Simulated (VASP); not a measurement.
# NbRh (P4/mmm) in VASP: single point with r2SCAN

Aim: the single point of NbRh with r2SCAN.

All numbers are computed with VASP 6.6.1; they aren't measurements. Logs are shortened: lines on timing, memory, paths and dates and some standing lists are left out, and cuts for length are marked.

## (1) The cell of the first run

It takes space group P4/mmm (No. 123, tetragonal). Conventional cell: a = 2.852 Å, b = 2.852 Å, c = 3.844 Å, α = 90.00°, β = 90.00°, γ = 90.00°. Within 4.1 Å of Nb (site symmetry 4/mmm) lie 8 Rh at 2.79 Å and 10 Nb at 2.85 to 4.03 Å. Rh (site symmetry 4/mmm) has 8 Nb at 2.79 Å and 10 Rh at 2.85 to 4.03 Å within 4.1 Å.

## (2) Single point, r2SCAN

POSCAR

```
NbRh
1.0
    2.8518228880      0.0000000000      0.0000000000
    0.0000000000      2.8518228880      0.0000000000
    0.0000000000      0.0000000000      3.8444679298
Nb Rh
1 1
Direct
    0.0000000000      0.0000000000      0.0000000000
    0.5000000000      0.5000000000      0.5000000000
```

INCAR.step1

```
ALGO = Normal
EDIFF = 1E-4
ENCUT = 520
GGA = PE
ISMEAR = -1
LASPH = True
LCHARG = False
LREAL = False
LWAVE = True
NBANDS = 21
NELM = 60
PREC = Accurate
SIGMA = 0.05
```

INCAR.step2

```
ALGO = Normal
EDIFF = 1E-7
ENCUT = 520
ISIF = 2
ISMEAR = -1
ISTART = 1
LASPH = True
LCHARG = False
LMIXTAU = True
LREAL = False
LWAVE = False
METAGGA = R2SCAN
NBANDS = 21
NELM = 60
PREC = Accurate
SIGMA = 0.05
```

KPOINTS

```
k-points
0
Gamma
  14 14 10
```

Potentials or basis: VASP PAW PBE potentials, release 64 (Nb_sv, Rh_pv).

Launch:

```
> cat potpaw_PBE.64/Nb_sv/POTCAR potpaw_PBE.64/Rh_pv/POTCAR > POTCAR
> cp INCAR.step1 INCAR
> mpirun -np 1 vasp_std > vasp.out
> cp INCAR.step2 INCAR
> mpirun -np 1 vasp_std > vasp.out
```

OUTCAR:

```text
EDIFF = 1E-7
   ENCUT = 520
   ISIF = 2
   ISMEAR = -1
   ISTART = 1
   LASPH = True
   LREAL = False
   METAGGA = R2SCAN
   NELM = 60
   PREC = Accurate

 ion  position               nearest neighbor table
   1  0.000  0.000  0.000-   2 2.79   2 2.79   2 2.79   2 2.79   2 2.79   2 2.79   2 2.79   2 2.79

   2  0.500  0.500  0.500-   1 2.79   1 2.79   1 2.79   1 2.79   1 2.79   1 2.79   1 2.79   1 2.79

  LATTYP: Found a simple tetragonal cell.
 ALAT       =     2.8518228880
 C/A-ratio  =     1.3480738744

  Lattice vectors:

 A1 = (   2.8518228880,   0.0000000000,   0.0000000000)
 A2 = (   0.0000000000,   2.8518228880,   0.0000000000)
 A3 = (   0.0000000000,   0.0000000000,   3.8444679298)

Analysis of symmetry for initial positions (statically):
=====================================================================
 Subroutine PRICEL returns:
 Original cell was already a primitive cell.

 Routine SETGRP: Setting up the symmetry group for a
 simple tetragonal supercell.

 Subroutine GETGRP returns: Found 16 space group operations
 (whereof 16 operations were pure point group operations)
 out of a pool of 16 trial point group operations.

The static configuration has the point symmetry D_4h.

Analysis of symmetry for dynamics (positions and initial velocities):
=====================================================================
 Subroutine PRICEL returns:
 Original cell was already a primitive cell.

 Routine SETGRP: Setting up the symmetry group for a
 simple tetragonal supercell.

 Subroutine GETGRP returns: Found 16 space group operations
 (whereof 16 operations were pure point group operations)
 out of a pool of 16 trial point group operations.

The dynamic configuration has the point symmetry D_4h.

 Subroutine INISYM returns: Found 16 space group operations
 (whereof 16 operations are pure point group operations),
 and found     1 'primitive' translations

----------------------------------------------------------------------------------------

                                     Primitive cell

  volume of cell :      31.2666

  direct lattice vectors                    reciprocal lattice vectors
     2.851822888  0.000000000  0.000000000     0.350652912  0.000000000  0.000000000
     0.000000000  2.851822888  0.000000000     0.000000000  0.350652912  0.000000000
     0.000000000  0.000000000  3.844467930     0.000000000  0.000000000  0.260114018

  length of vectors
     2.851822888  2.851822888  3.844467930     0.350652912  0.350652912  0.260114018

  position of ions in fractional coordinates (direct lattice)
     0.000000000  0.000000000  0.000000000
     0.500000000  0.500000000  0.500000000

  ion indices of the primitive-cell ions
   primitive index   ion index
                 1           1
                 2           2

----------------------------------------------------------------------------------------

 KPOINTS: k-points

Automatic generation of k-mesh.
 Grid dimensions read from file:
 generate k-points for:   14   14   10

 Generating k-lattice:

  Cartesian coordinates                     Fractional coordinates (reciprocal lattice)
     0.025046637  0.000000000  0.000000000     0.071428571  0.000000000  0.000000000
     0.000000000  0.025046637  0.000000000     0.000000000  0.071428571  0.000000000
     0.000000000  0.000000000  0.026011402     0.000000000  0.000000000  0.100000000

  Length of vectors
     0.025046637  0.025046637  0.026011402

  Shift w.r.t. Gamma in fractional coordinates (k-lattice)
     0.000000000  0.000000000  0.000000000

 Subroutine IBZKPT returns following result:
 ===========================================

 Found    216 irreducible k-points:

 Following reciprocal coordinates:
            Coordinates               Weight
  0.000000  0.000000  0.000000      1.000000
  0.071429  0.000000  0.000000      4.000000
  0.142857  0.000000  0.000000      4.000000
  0.214286  0.000000  0.000000      4.000000
  0.285714  0.000000  0.000000      4.000000
  0.357143  0.000000  0.000000      4.000000
[... 16 lines left out ...]
  0.285714  0.214286  0.000000      8.000000
  0.357143  0.214286  0.000000      8.000000
 [... further k-points ...]
   k-points           NKPTS =    216   k-points in BZ     NKDIM =    216   number of bands    NBANDS=     21
   number of dos      NEDOS =    301   number of ions     NIONS =      2
   total plane-waves  NPLWV =  17280
   dimension x,y,z NGX =    24 NGY =   24 NGZ =   30
   dimension x,y,z NGXF=    48 NGYF=   48 NGZF=   60
   ions per type =               1   1
   NGX,Y,Z   is equivalent  to a cutoff of  13.99, 13.99, 12.97 a.u.
   NGXF,Y,Z  is equivalent  to a cutoff of  27.98, 27.98, 25.95 a.u.
 SYSTEM =  unknown system
   PREC   = accura    normal or accurate (medium, high low for compatibility)
   ISTART =      1    job   : 0-new  1-cont  2-samecut
   ICHARG =      0    charge: 1-file 2-atom 10-const
   ISPIN  =      1    spin polarized calculation?
   LNONCOLLINEAR =      F non collinear calculations
   LSORBIT =      F    spin-orbit coupling
   LASPH  =      T    aspherical Exc in radial PAW
   ENCUT  =  520.0 eV  38.22 Ry    6.18 a.u.   5.30  5.30  7.15*2*pi/ulx,y,z
   NELM   =     60;   NELMIN=  2; NELMDL=  0     # of ELM steps
   EDIFF  = 0.1E-06   stopping-criterion for ELM
   LREAL  =      F    real-space projection
   EDIFFG = 0.1E-05   stopping-criterion for IOM
   NSW    =      0    number of steps for IOM
   IBRION =     -1    ionic relax: 0-MD 1-quasi-New 2-CG
   NFREE  =      0    steps in history (QN), initial steepest desc. (CG)
   ISIF   =      2    stress and relaxation
   ISYM   =      2    0-nonsym 1-usesym 2-fastsym
   POTIM  = 0.5000    time-step for ionic-motion
   TEBEG  =    0.0;   TEEND  =   0.0 temperature during run
   PSTRESS=    0.0 pullay stress
   NELECT =      28.0000    total number of electrons
   NUPDOWN=      -1.0000    fix difference up-down
   EMIN   =  10.00;   EMAX   =-10.00  energy-range for DOS
   EFERMI =   0.00;   METHOD = LEGACY
   ISMEAR =    -1;   SIGMA  =   0.05  broadening in eV -4-tet -1-fermi 0-gaus
   EFERMI_NEDOS =   21; number of points for ismear=-14 and -15
   IALGO  =     38    algorithm
   IMIX   =      4    mixing-type and parameters
     AMIX     =   0.40;   BMIX     =  1.00
     AMIX_MAG =   1.60;   BMIX_MAG =  1.00
  volume/ion in A,a.u.               =      15.63       105.50
  Fermi-wavevector in a.u.,A,eV,Ry     =   1.577976  2.981942 33.878619  2.490008
  Thomas-Fermi vector in A             =   2.678577
   LORBIT       =      0    0 simple, 1 ext, 2 COOP (PROOUT), +10 PAW based schemes
   METAGGA = R2SCAN    functional components
   LHFCALC =     F    Hartree Fock is set to
   AEXX    =    0.0000 exact exchange contribution
   IVDW    =     0    specifies the selected vdW correction
   LEPSILON=     F    determine dielectric tensor
   LRPA    =     F    only Hartree local field effects (RPA)
 non-spin polarized calculation
  energy-cutoff  :      520.00
  volume of cell :       31.27
 maximum number of plane-waves:       860
 NGX is ok and might be reduce to    24
   NGX = 11   NGY = 11   NGZ = 15

 number of electron      28.0000002 magnetization

 Free energy of the ion-electron system (eV)
  ---------------------------------------------------
  ext. energy  EPLUGINS =         0.00000000
  ---------------------------------------------------
  free energy    TOTEN  =       -49.89966062 eV

  energy without entropy =      -49.88738510  energy(sigma->0) =      -49.89352286

 E-fermi :  11.7999     XC(G=0): -14.4358

 val. band max:       11.7998214219   @ k =   0.4286   0.1429   0.0000
 cond. band min:      11.8181027490   @ k =   0.4286   0.1429   0.2000
 fundamental gap:      0.0182813271
 Fermi energy:        11.7999007150

 k-point     1 :       0.0000    0.0000    0.0000
  band No.  band energies     occupation
      1     -44.9732      2.00000
      2     -36.0930      2.00000
      3     -35.8746      2.00000
      4     -35.8746      2.00000
      5     -20.3237      2.00000
      6     -19.7683      2.00000
[... 13 lines left out ...]
     20      24.3970      0.00000
     21      24.3970      0.00000

 k-point     2 :       0.0714    0.0000    0.0000
  band No.  band energies     occupation
      1     -44.9675      2.00000
      2     -36.0915      2.00000
      3     -35.8862      2.00000
      4     -35.8736      2.00000
      5     -20.3197      2.00000
      6     -19.8226      2.00000
[... 13 lines left out ...]
     20      23.8599      0.00000
     21      24.7655      0.00000

 k-point     3 :       0.1429    0.0000    0.0000
  band No.  band energies     occupation
      1     -44.9517      2.00000
      2     -36.0872      2.00000
      3     -35.9186      2.00000
      4     -35.8706      2.00000
      5     -20.3086      2.00000
      6     -19.9728      2.00000
[... 13 lines left out ...]
     20      22.6397      0.00000
     21      25.7506      0.00000

 k-point     4 :       0.2143    0.0000    0.0000
  band No.  band energies     occupation
      1     -44.9287      2.00000
      2     -36.0810      2.00000
      3     -35.9650      2.00000
      4     -35.8663      2.00000
      5     -20.2924      2.00000
      6     -20.1850      2.00000
[... 13 lines left out ...]
     20      21.2546      0.00000
     21      26.1211      0.00000

 k-point     5 :       0.2857    0.0000    0.0000
  band No.  band energies     occupation
      1     -44.9030      2.00000
      2     -36.0741      2.00000
      3     -36.0163      2.00000
      4     -35.8615      2.00000
      5     -20.4142      2.00000
      6     -20.2745      2.00000
[... 13 lines left out ...]
     20      22.4996      0.00000
     21      25.5527      0.00000

 k-point     6 :       0.3571    0.0000    0.0000
  band No.  band energies     occupation
      1     -44.8797      2.00000
      2     -36.0679      2.00000
      3     -36.0621      2.00000
      4     -35.8572      2.00000
      5     -20.6154      2.00000
      6     -20.2582      2.00000
[... 13 lines left out ...]
     20      24.1747      0.00000
     21      25.0113      0.00000

 k-point     7 :       0.4286    0.0000    0.0000
  band No.  band energies     occupation
      1     -44.8636      2.00000
      2     -36.0937      2.00000
      3     -36.0636      2.00000
      4     -35.8542      2.00000
      5     -20.7520      2.00000
      6     -20.2469      2.00000
[... 13 lines left out ...]
     20      24.6044      0.00000
     21      25.7875      0.00000
[... 291 lines left out ...]
      1     -44.8416      2.00000
      2     -36.0905      2.00000
      3     -36.0588      2.00000
      4     -35.8990      2.00000
      5     -20.7217      2.00000
      6     -20.2236      2.00000
[... 13 lines left out ...]
     20      24.7706      0.00000
     21      25.8678      0.00000

 k-point    21 :       0.5000    0.1429    0.0000
  band No.  band energies     occupation
      1     -44.8358      2.00000
      2     -36.1017      2.00000
      3     -36.0573      2.00000
      4     -35.8980      2.00000
      5     -20.7692      2.00000
      6     -20.2191      2.00000
[... 13 lines left out ...]
     20      24.6523      0.00000
     21      27.2410      0.00000

 k-point    22 :       0.2143    0.2143    0.0000
  band No.  band energies     occupation
      1     -44.8838      2.00000
      2     -36.0699      2.00000
      3     -35.9582      2.00000
      4     -35.9565      2.00000
      5     -20.2543      2.00000
      6     -20.1591      2.00000
[... 13 lines left out ...]
     20      22.5023      0.00000
     21      23.7681      0.00000

 k-point    23 :       0.2857    0.2143    0.0000
  band No.  band energies     occupation
      1     -44.8579      2.00000
      2     -36.0635      2.00000
      3     -36.0090      2.00000
      4     -35.9530      2.00000
      5     -20.3627      2.00000
      6     -20.2323      2.00000
[... 13 lines left out ...]
     20      23.3413      0.00000
     21      24.2716      0.00000

 k-point    24 :       0.3571    0.2143    0.0000
  band No.  band energies     occupation
      1     -44.8344      2.00000
      2     -36.0577      2.00000
      3     -36.0553      2.00000
      4     -35.9491      2.00000
      5     -20.5570      2.00000
      6     -20.2125      2.00000
[... 13 lines left out ...]
     20      24.4752      0.00000
     21      24.7035      0.00000

 [... further k-points ...]
[... 5 lines left out ...]
  --------------------------------------------------------------------------------------
  -------------------------------------------------------------------------------------
  Total        0.0444675      0.0444675      0.0520157      0.0000000     -0.0000000      0.0000000
  in kB        2.2786220      2.2786220      2.6654078      0.0000000     -0.0000000      0.0000000
  external PRESSURE =       2.4075506 kB  Pullay stress =       0.0000000 kB

 VOLUME and BASIS-vectors are now :
 -----------------------------------------------------------------------------
  energy-cutoff  :      520.00
  volume of cell :       31.27
      direct lattice vectors                 reciprocal lattice vectors
     2.851822888  0.000000000  0.000000000     0.350652912  0.000000000  0.000000000
     0.000000000  2.851822888  0.000000000     0.000000000  0.350652912  0.000000000
     0.000000000  0.000000000  3.844467930     0.000000000  0.000000000  0.260114018

 POSITION                                       TOTAL-FORCE (eV/Angst)
 -----------------------------------------------------------------------------------
      0.00000      0.00000      0.00000         0.000000      0.000000      0.000000
      1.42591      1.42591      1.92223         0.000000      0.000000      0.000000
 -----------------------------------------------------------------------------------
    total drift:                                0.000000      0.000000     -0.000000

  FREE ENERGIE OF THE ION-ELECTRON SYSTEM (eV)
  ---------------------------------------------------
  free  energy   TOTEN  =       -49.8996606245 eV

  energy  without entropy=      -49.8873851021  energy(sigma->0) =      -49.89352286
```

It took 6.8 min on 1 thread of AMD EPYC 7R13 (Zen 3), shared host; peak memory 0.23 GiB.

Results:

```
Free energy            : -49.8997 eV
Pressure               : 0.2 GPa
Band gap on the k mesh : zero (bands 14 and 15 overlap by 4.82 eV)
```

Caveat: the PAW data sets were made with another functional, which shifts forces and pressure a little.
